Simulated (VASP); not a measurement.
## YSi2Ni2: input slips in a relaxation and what they do

Aim: see how common mistakes in a VASP relaxation show up, on YSi2Ni2. The starting structure is a measured crystal structure from the Crystallography Open Database. The first relaxation on each setting starts from this cell expanded by 3 % in volume.

Calculated with VASP 6.6.1; Kohn-Sham DFT with plane waves and PAW; PBEsol.

## 1. Set-up

It takes space group I4/mmm (No. 139, tetragonal). Conventional cell: a = 3.959 Å, b = 3.959 Å, c = 9.550 Å, α = 90.00°, β = 90.00°, γ = 90.00°. Nearest to Y lie 10 Si at 3.06 to 3.53 Å and 8 Ni at 3.10 Å. Nearest to Ni lie 4 Si at 2.29 Å and 4 Ni at 2.80 Å and 4 Y at 3.10 Å. Si has 4 Ni at 2.29 Å and 1 Si at 2.48 Å and 5 Y at 3.06 to 3.53 Å nearest. Farther neighbours are not listed.

## 2. Reference relaxation

This run starts from the cell of an earlier relaxation, which isn't shown; the restart sets up the plane waves anew.

The input, INCAR:

```
SYSTEM = YSi2Ni2
PREC = Accurate
ENCUT = 450
EDIFF = 1E-06
NELM = 100
ISMEAR = 1
SIGMA = 0.15
LREAL = .FALSE.
ALGO = Normal
GGA = PS
NBANDS = 30
ISPIN = 2
MAGMOM = 0 1 1 0 0
LASPH = .TRUE.
LMAXMIX = 4
LORBIT = 11
LWAVE = .FALSE.
LCHARG = .FALSE.
KPAR = 8
IBRION = 2
NSW = 50
ISIF = 3
EDIFFG = -0.006
```

The input, POSCAR:

```
YSi2Ni2
1.0
    0.0000000000     -3.9228071839      0.0000000000
   -3.9228071839      0.0000000000      0.0000000000
    1.9614035920     -1.9614035920     -4.7307473705
Y Ni Si
1 2 2
Direct
    0.0000000000      0.0000000000      0.0000000000
    0.2500000000      0.2500000000      0.5000000000
    0.7500000000      0.7500000000      0.5000000000
    0.6272164186      0.3727835814      0.7455671629
    0.3727835814      0.6272164186      0.2544328371
```

The input, KPOINTS:

```
Automatic mesh
0
Gamma
8 8 8
0 0 0
```

The projector-augmented-wave data sets are Y_sv, Ni and Si (PBE family, release 64).

Launch:

```
> mpirun -np 8 vasp_std
```

What it wrote:

```text
[banner, memory and clock lines left out]
running    8 mpi-ranks, on    1 nodes
 distrk:  each k-point on    1 cores,    8 groups
 distr:  one band on    1 cores,    1 groups

 POSCAR found type information on POSCAR Y NiSi
 POSCAR found :  3 types and       5 ions
|                                                                             |
|           W    W    AA    RRRRR   N    N  II  N    N   GGGG   !!!           |
|           W    W   A  A   R    R  NN   N  II  NN   N  G    G  !!!           |
|           W    W  A    A  R    R  N N  N  II  N N  N  G       !!!           |
|           W WW W  AAAAAA  RRRRR   N  N N  II  N  N N  G  GGG   !            |
|           WW  WW  A    A  R   R   N   NN  II  N   NN  G    G                |
|           W    W  A    A  R    R  N    N  II  N    N   GGGG   !!!           |
|                                                                             |
|     For optimal performance we recommend to set                             |
|       NCORE = 2 up to number-of-cores-per-socket                            |
|     NCORE specifies how many cores store one orbital (NPAR=cpu/NCORE).      |
|     This setting can greatly improve the performance of VASP for DFT.       |
|     The default, NCORE=1 might be grossly inefficient on modern             |
|     multi-core architectures or massively parallel machines. Do your        |
|     Unfortunately you need to use the default for GW and RPA                |
|     calculations (for HF NCORE is supported but not extensively tested      |
|     yet).                                                                   |
|                                                                             |

|                                                                             |
|               ----> ADVICE to this user running VASP <----                  |
|                                                                             |
|     You enforced a specific xc type in the INCAR file but a different       |
|     [... a line on the potential file left out ...]
|     I HOPE YOU KNOW WHAT YOU ARE DOING!                                     |
|                                                                             |

 LDA part: xc-table for (Slater+PW92), standard interpolation
 POSCAR, INCAR and KPOINTS ok, starting setup
 FFT: planning ... GRIDC
 FFT: planning ... GRID_SOFT
 FFT: planning ... GRID
 WAVECAR not read
 entering main loop
       N       E                     dE             d eps       ncg     rms          rms(c)
DAV:   1     0.222314420331E+03    0.22231E+03   -0.15833E+04  7080   0.128E+03
DAV:   2    -0.237709679612E+02   -0.24609E+03   -0.23485E+03  7260   0.310E+02
DAV:   3    -0.392392139847E+02   -0.15468E+02   -0.14991E+02  8586   0.831E+01
DAV:   4    -0.399180232709E+02   -0.67881E+00   -0.67423E+00 10648   0.147E+01
DAV:   5    -0.399299391462E+02   -0.11916E-01   -0.11910E-01  8768   0.184E+00    0.418E+01
DAV:   6    -0.492225621100E+02   -0.92926E+01   -0.88825E+01  8500   0.143E+02    0.372E+01
DAV:   7    -0.351240894197E+02    0.14098E+02   -0.36510E+01  9038   0.944E+01    0.162E+01
DAV:   8    -0.359438858251E+02   -0.81980E+00   -0.65853E+00 11216   0.257E+01    0.157E+01
DAV:   9    -0.352039584072E+02    0.73993E+00   -0.33045E+00  9114   0.252E+01    0.487E+00
DAV:  10    -0.352369052444E+02   -0.32947E-01   -0.16739E-01  9766   0.420E+00    0.260E+00
DAV:  11    -0.352268670271E+02    0.10038E-01   -0.27726E-02  9844   0.222E+00    0.125E+00
DAV:  12    -0.352263092521E+02    0.55778E-03   -0.42183E-03  9602   0.426E-01    0.611E-01
DAV:  13    -0.352247994081E+02    0.15098E-02   -0.16764E-03 10820   0.532E-01    0.221E-01
DAV:  14    -0.352247441359E+02    0.55272E-04   -0.44637E-04 10690   0.199E-01    0.118E-01
DAV:  15    -0.352246923040E+02    0.51832E-04   -0.10052E-04 10504   0.134E-01    0.392E-02
DAV:  16    -0.352246929432E+02   -0.63914E-06   -0.17609E-05  9496   0.251E-02    0.258E-02
DAV:  17    -0.352246906981E+02    0.22450E-05   -0.39679E-06  7186   0.285E-02    0.620E-03
DAV:  18    -0.352246908704E+02   -0.17226E-06   -0.84969E-07  4790   0.776E-03
   1 F= -.35224691E+02 E0= -.35224832E+02  d E =-.352247E+02  mag=     0.0001
[...]
2 F= -.35224603E+02 E0= -.35224762E+02  d E =0.883313E-04  mag=     0.0000
[...]
3 F= -.35224717E+02 E0= -.35224857E+02  d E =-.264778E-04  mag=    -0.0000
[...]
4 F= -.35224706E+02 E0= -.35224845E+02  d E =-.156158E-04  mag=    -0.0000
 curvature:  -0.02 expect dE=-0.645E-06 dE for cont linesearch -0.539E-06
 ZBRENT: interpolating
 opt :   0.0893  next Energy=   -35.224708 (dE=-0.170E-04)
 bond charge predicted
       N       E                     dE             d eps       ncg     rms          rms(c)
DAV:   1    -0.352247096792E+02   -0.25477E-05   -0.44604E-05  8132   0.801E-02    0.270E-02
DAV:   2    -0.352247273035E+02   -0.17624E-04   -0.13457E-04  8636   0.181E-01    0.440E-02
DAV:   3    -0.352247030134E+02    0.24290E-04   -0.67193E-05  8602   0.132E-01    0.491E-03
DAV:   4    -0.352247027956E+02    0.21785E-06   -0.18450E-06  6848   0.734E-03
   5 F= -.35224703E+02 E0= -.35224843E+02  d E =-.119252E-04  mag=     0.0000
 curvature:  -0.04 expect dE=-0.584E-06 dE for cont linesearch -0.485E-06
 trial: gam=-0.15701 g(F)=  0.277E-05 g(S)=  0.103E-04 ort = 0.518E-04 (trialstep = 0.818E+00)
 search vector abs. value=  0.289E-05
 reached required accuracy - stopping structural energy minimisation
```

The job ended after 2.3 min (8 MPI ranks of AMD EPYC 7R43, shared host; peak memory 2.7 GiB).

Lines that name or quote the potential files are left out of all logs, and their timing lines are given in words.

Parts of OUTCAR (step 2):

```text
ion  position               nearest neighbor table
   1  0.000  0.000  0.000-   4 3.02   5 3.02   4 3.02   5 3.02   4 3.02   5 3.02   5 3.02   4 3.02
                             2 3.07   3 3.07   2 3.07   3 3.07   3 3.07   2 3.07   3 3.07   2 3.07
   2  0.250  0.250  0.500-   5 2.28   4 2.28   4 2.28   5 2.28   3 2.77   3 2.77   3 2.77   3 2.77
                             1 3.07   1 3.07   1 3.07   1 3.07
   3  0.750  0.750  0.500-   5 2.28   4 2.28   4 2.28   5 2.28   2 2.77   2 2.77   2 2.77   2 2.77
                             1 3.07   1 3.07   1 3.07   1 3.07
   4  0.627  0.373  0.746-   2 2.28   3 2.28   3 2.28   2 2.28   5 2.41   1 3.02   1 3.02   1 3.02
                             1 3.02   1 3.53
   5  0.373  0.627  0.254-   2 2.28   3 2.28   3 2.28   2 2.28   4 2.41   1 3.02   1 3.02   1 3.02
                             1 3.02   1 3.53

  LATTYP: Found a body centered tetragonal cell.
 ALAT       =     3.9228071839
 C/A-ratio  =     2.4119193979

 Subroutine GETGRP returns: Found 16 space group operations
 (whereof 16 operations were pure point group operations)

The static configuration has the point symmetry D_4h.

 Found     59 irreducible k-points:

   k-points           NKPTS =     59   k-points in BZ     NKDIM =     59   number of bands    NBANDS=     30

   dimension x,y,z NGX =    28 NGY =   28 NGZ =   40
   dimension x,y,z NGXF=    56 NGYF=   56 NGZF=   80

   ENCUT  =  450.0 eV  33.07 Ry    5.75 a.u.   6.79  6.79  9.49*2*pi/ulx,y,z

   NELECT =      39.0000    total number of electrons

 k-points in reciprocal lattice and weights: Automatic mesh
   0.00000000  0.00000000  0.00000000       0.002
   0.12500000  0.00000000 -0.00000000       0.016
   0.25000000  0.00000000 -0.00000000       0.016
   0.37500000  0.00000000  0.00000000       0.016
   0.50000000  0.00000000 -0.00000000       0.008
   0.12500000  0.12500000  0.00000000       0.008
   0.25000000  0.12500000 -0.00000000       0.031
   0.37500000  0.12500000  0.00000000       0.031
   0.50000000  0.12500000  0.00000000       0.031
[...]
-0.12500000  0.12500000  0.37500000       0.008
   0.00000000  0.00000000  0.50000000       0.002

 average (electrostatic) potential at core
       1 -31.7323       2 -83.2846       3 -83.2846       4 -80.6433       5 -80.6433

 E-fermi :   7.9463

 spin component 1
 k-point     1 :       0.0000    0.0000    0.0000
  band No.  band energies     occupation
    ...
     16       6.4837      1.00000
     17       6.6750      1.00000
     18       6.6750      1.00000
     19       7.1096      1.00000
     20       7.4295      1.00001
     21       9.8725     -0.00000
     22       9.8725     -0.00000
     23      11.0635      0.00000
     24      11.6174      0.00000
     25      12.6378      0.00000
    ...

 k-point     2 :       0.1250    0.0000   -0.0000
  band No.  band energies     occupation
    ...
     16       6.4193      1.00000
     17       6.4636      1.00000
     18       6.5543      1.00000
     19       7.3907      1.00000
     20       7.4455      1.00001
     21       9.2817     -0.00000
     22       9.8010     -0.00000
     23      11.9259      0.00000
     24      12.0236      0.00000
     25      12.3713      0.00000
    ...

 k-point     3 :       0.2500    0.0000   -0.0000
  band No.  band energies     occupation
    ...
     16       6.2310      1.00000
     17       6.2590      1.00000
     18       6.6469      1.00000
     19       7.5186      1.00021
     20       7.9024      0.73637
     21       8.8452     -0.00000
     22      10.1241     -0.00000
     23      11.3435      0.00000
     24      12.9000      0.00000
     25      12.9019      0.00000
    ...

 k-point     4 :       0.3750    0.0000    0.0000
  band No.  band energies     occupation
    ...
     15       5.9183      1.00000
     16       5.9773      1.00000
     17       6.1823      1.00000
     18       6.5938      1.00000
     19       7.8321      0.97954
     20       8.2865     -0.00306
     21       9.4529     -0.00000
     22      10.4906     -0.00000
     23      11.0738      0.00000
     24      11.8205      0.00000
    ...

 k-point     5 :       0.5000    0.0000   -0.0000
  band No.  band energies     occupation
    ...
     15       5.7814      1.00000
     16       5.8076      1.00000
     17       6.1614      1.00000
     18       6.5444      1.00000
     19       7.7350      1.03145
     20       9.3308     -0.00000
     21       9.5293     -0.00000
     22      10.5358     -0.00000
     23      10.5917     -0.00000
     24      11.8862      0.00000
    ...

 k-point     6 :       0.1250    0.1250    0.0000
  band No.  band energies     occupation
    ...
     16       6.3481      1.00000
     17       6.3587      1.00000
     18       6.6188      1.00000
     19       7.2569      1.00000
     20       7.4134      1.00000
     21       8.5595     -0.00000
     22      10.5679     -0.00000
     23      11.7837      0.00000
     24      12.0349      0.00000
     25      12.6960      0.00000
    ...

  Total       -0.0215304     -0.0215304     -0.0118424      0.0000000     -0.0000000      0.0000000
  in kB       -0.4739612     -0.4739612     -0.2606933      0.0000000     -0.0000000      0.0000000
  external PRESSURE =      -0.4028719 kB  Pullay stress =       0.0000000 kB

  energy-cutoff  :      450.00
  volume of cell :       72.78
      direct lattice vectors                 reciprocal lattice vectors
     0.000000000 -3.922487404  0.000000000    -0.000000000 -0.254940271  0.105699371
    -3.922487404  0.000000000 -0.000000000    -0.254940271 -0.000000000 -0.105699371
     1.961243702 -1.961243702 -4.730397108     0.000000000 -0.000000000 -0.211398742

 POSITION                                       TOTAL-FORCE (eV/Angst)
 -----------------------------------------------------------------------------------
      1.96124     -1.96124     -4.73040        -0.000000      0.000000      0.000000
      0.00000     -1.96124     -2.36520        -0.000000     -0.000000      0.000000
     -1.96124     -3.92249     -2.36520         0.000000      0.000000     -0.000000
      0.00000     -3.92249     -3.52685         0.000000     -0.000000     -0.005359
     -1.96124     -1.96124     -1.20355        -0.000000      0.000000      0.005359
 -----------------------------------------------------------------------------------
    total drift:                               -0.000000     -0.000000      0.000000

  FREE ENERGIE OF THE ION-ELECTRON SYSTEM (eV)
  ---------------------------------------------------
  free  energy   TOTEN  =       -35.2247027956 eV

  energy  without entropy=      -35.2251240193  energy(sigma->0) =      -35.22484320

 reached required accuracy - stopping structural energy minimisation

 total charge
# of ion       s       p       d       f       tot
--------------------------------------------------
    1        2.174   6.408   1.071   0.045   9.697
    2        0.508   0.594   8.441   0.000   9.542
    3        0.508   0.594   8.441   0.000   9.542
    4        0.752   0.937   0.000   0.000   1.689
    5        0.752   0.937   0.000   0.000   1.689
--------------------------------------------------
tot          4.693   9.470  17.953   0.045  32.161

 magnetization (x)
# of ion       s       p       d       f       tot
--------------------------------------------------
    1        0.000   0.000  -0.000   0.000   0.000
    2        0.000   0.000   0.000   0.000   0.000
    3        0.000   0.000   0.000   0.000   0.000
    4       -0.000   0.000   0.000   0.000   0.000
    5       -0.000   0.000   0.000   0.000   0.000
--------------------------------------------------
tot          0.000   0.000   0.000   0.000   0.000

[... 2 further parts left out ...]
```

The moments of the start collapse, so the state is non-magnetic; other starts or orders were not tried. The PAW data sets were made with PBE, which is usual practice but a small mismatch for other functionals. The run keeps the 16 symmetry operations of its start, so it cannot find a distortion of lower symmetry.

The reference relaxation ends at 14.556 Å³ an atom.

## 3. Relaxation with one electron too many

A slip made on purpose: one electron too many. Against step 2 the input has NELECT = 40 (also changed: NELM).

Changes to INCAR since step 2:

```diff
@@ -4,3 +4,3 @@
 EDIFF = 1E-06
-NELM = 100
+NELM = 60
 ISMEAR = 1
@@ -23 +23,2 @@
 EDIFFG = -0.006
+NELECT = 40
```

The input, POSCAR:

```
YSi2Ni2
1.0
    0.0000000000     -3.9982005692      0.0000000000
   -3.9982005692      0.0000000000      0.0000000000
    1.9991002846     -1.9991002846     -4.8222803026
Y Ni Si
1 2 2
Direct
    0.0000000000      0.0000000000      0.0000000000
    0.2500000000      0.2500000000      0.5000000000
    0.7500000000      0.7500000000      0.5000000000
    0.6300000000      0.3700000000      0.7400000000
    0.3700000000      0.6300000000      0.2600000000
```

KPOINTS is that of step 2.

Launch:

```
> mpirun -np 8 vasp_std
```

What it wrote:

```text
[banner, memory and clock lines left out]
running    8 mpi-ranks, on    1 nodes
[...]
[... a notice as in an earlier step ...]

 [... a notice as in an earlier step ...]

 LDA part: xc-table for (Slater+PW92), standard interpolation
 POSCAR, INCAR and KPOINTS ok, starting setup
[...]
entering main loop
       N       E                     dE             d eps       ncg     rms          rms(c)
DAV:   1     0.236951235388E+03    0.23695E+03   -0.16544E+04  7080   0.132E+03
DAV:   2    -0.141730507275E+02   -0.25112E+03   -0.24022E+03  7266   0.313E+02
DAV:   3    -0.298566239630E+02   -0.15684E+02   -0.15211E+02  8642   0.843E+01
DAV:   4    -0.305426656034E+02   -0.68604E+00   -0.68078E+00 10646   0.149E+01
DAV:   5    -0.305569312478E+02   -0.14266E-01   -0.14260E-01  8852   0.197E+00BRMIX: very serious problems
 the old and the new charge density differ
 old charge density:    39.00000 new   40.00000
BRMIX: very serious problems
 the old and the new charge density differ
 old charge density:    39.00000 new   40.00000
[...]
DAV:  14    -0.275407972127E+02    0.16932E-05   -0.17498E-04 10102   0.111E-01    0.401E-02
DAV:  15    -0.275407935757E+02    0.36371E-05   -0.21372E-05 10720   0.570E-02    0.124E-02
DAV:  16    -0.275407935726E+02    0.30600E-08   -0.21796E-06  6240   0.912E-03
   1 F= -.27540794E+02 E0= -.27542059E+02  d E =-.275408E+02  mag=    -0.0001
[... from here on, the cycles between the ionic steps are left out ...]
   2 F= -.27713469E+02 E0= -.27714542E+02  d E =-.172676E+00  mag=    -0.0000
   3 F= -.27885341E+02 E0= -.27886658E+02  d E =-.344547E+00  mag=     0.0000
   4 F= -.27885262E+02 E0= -.27886581E+02  d E =-.344469E+00  mag=    -0.0000
   5 F= -.27886841E+02 E0= -.27888138E+02  d E =-.157854E-02  mag=     0.0000
   6 F= -.27887403E+02 E0= -.27888662E+02  d E =-.214070E-02  mag=    -0.0000
   7 F= -.27887405E+02 E0= -.27888667E+02  d E =-.214293E-02  mag=    -0.0000
   8 F= -.27887462E+02 E0= -.27888696E+02  d E =-.564631E-04  mag=     0.0000
   9 F= -.27887495E+02 E0= -.27888741E+02  d E =-.901851E-04  mag=    -0.0000
[...]
soft stop encountered!  aborting job ...
  10 F= -.27887495E+02 E0= -.27888742E+02  d E =-.899925E-04  mag=     0.0000
[...]
opt :   0.3211  next Energy=   -27.887550 (dE=-0.145E-03)
 deleting file STOPCAR
```

Wall time 6.8 min (8 MPI ranks); peak memory 2.7 GiB.

Logs of long relaxations may skip ionic steps without a mark.

The run was stopped at its time limit, after 10 ionic steps.

## 4. Relaxation with too few electronic steps

A slip made on purpose: too few electronic steps. Against step 2 the input has NELM = 4 (also changed: NSW).

Changes to INCAR since step 3:

```diff
@@ -4,3 +4,3 @@
 EDIFF = 1E-06
-NELM = 60
+NELM = 4
 ISMEAR = 1
@@ -20,5 +20,4 @@
 IBRION = 2
-NSW = 50
+NSW = 30
 ISIF = 3
 EDIFFG = -0.006
-NELECT = 40
```

POSCAR is that of step 3.

KPOINTS is that of step 3.

Launch:

```
> mpirun -np 8 vasp_std
```

What it wrote:

```text
[... set-up lines as in an earlier step ...]
 entering main loop
       N       E                     dE             d eps       ncg     rms          rms(c)
DAV:   1     0.218723521630E+03    0.21872E+03   -0.15732E+04  7080   0.126E+03
DAV:   2    -0.238201883147E+02   -0.24254E+03   -0.23138E+03  7266   0.304E+02
DAV:   3    -0.389394589867E+02   -0.15119E+02   -0.14659E+02  8642   0.816E+01
DAV:   4    -0.396029545609E+02   -0.66350E+00   -0.65830E+00 10646   0.144E+01
 -----------------------------------------------------------------------------
|                                                                             |
|           W    W    AA    RRRRR   N    N  II  N    N   GGGG   !!!           |
|           W    W   A  A   R    R  NN   N  II  NN   N  G    G  !!!           |
|           W    W  A    A  R    R  N N  N  II  N N  N  G       !!!           |
|           W WW W  AAAAAA  RRRRR   N  N N  II  N  N N  G  GGG   !            |
|           WW  WW  A    A  R   R   N   NN  II  N   NN  G    G                |
|           W    W  A    A  R    R  N    N  II  N    N   GGGG   !!!           |
[...]
|     E        R    R   R    R   O     O  R    R      ###     ###     ###     |
|     EEEEEEE  R     R  R     R  OOOOOOO  R     R     ###     ###     ###     |
|                                                                             |
|     Orbital orthonormalization failed in the inversion of matrix            |
|     LAPACK: Routine ZPOTRF failed! kpoint: 1 spin: 1                        |
|                                                                             |
|     Possible solutions for this issue are:                                  |
|     - Please check whether the atoms are too close to each other.           |
|     - Decreasing POTIM might help during relaxations or MDs.                |
|     - Deleting CHGCAR or WAVECAR if incompatible with the structure.        |
|     - Try calculating without symmetrizing (ISYM = 0 or ISYM = -1).         |
|     - As last resort: using a different PAW for some of the atoms.          |
|                                                                             |
|       ---->  I REFUSE TO CONTINUE WITH THIS SICK JOB ... BYE!!! <----       |
|                                                                             |
 -----------------------------------------------------------------------------

1
1
1
1
1
1
1
1
```

Elapsed: 27 s, on 8 MPI ranks.

VASP stopped with this message: “Orbital orthonormalization failed in the inversion of matrix LAPACK: Routine ZPOTRF failed! kpoint: 1 spin: 1”.

[end of part 1 of 2]

[Lines on the potential files, build, host, timing and source positions are cut from VASP's logs without a mark.]

[Logs are printed without paths, hosts, clocks, repeated set-up lines and the standing remarks that a program may print on its own settings, such as how far it seeks lower states.]

[Hosts, paths, dates, database ids (printed as entryN), source tags and the programs' standing remarks are cut or masked in the printed files.]
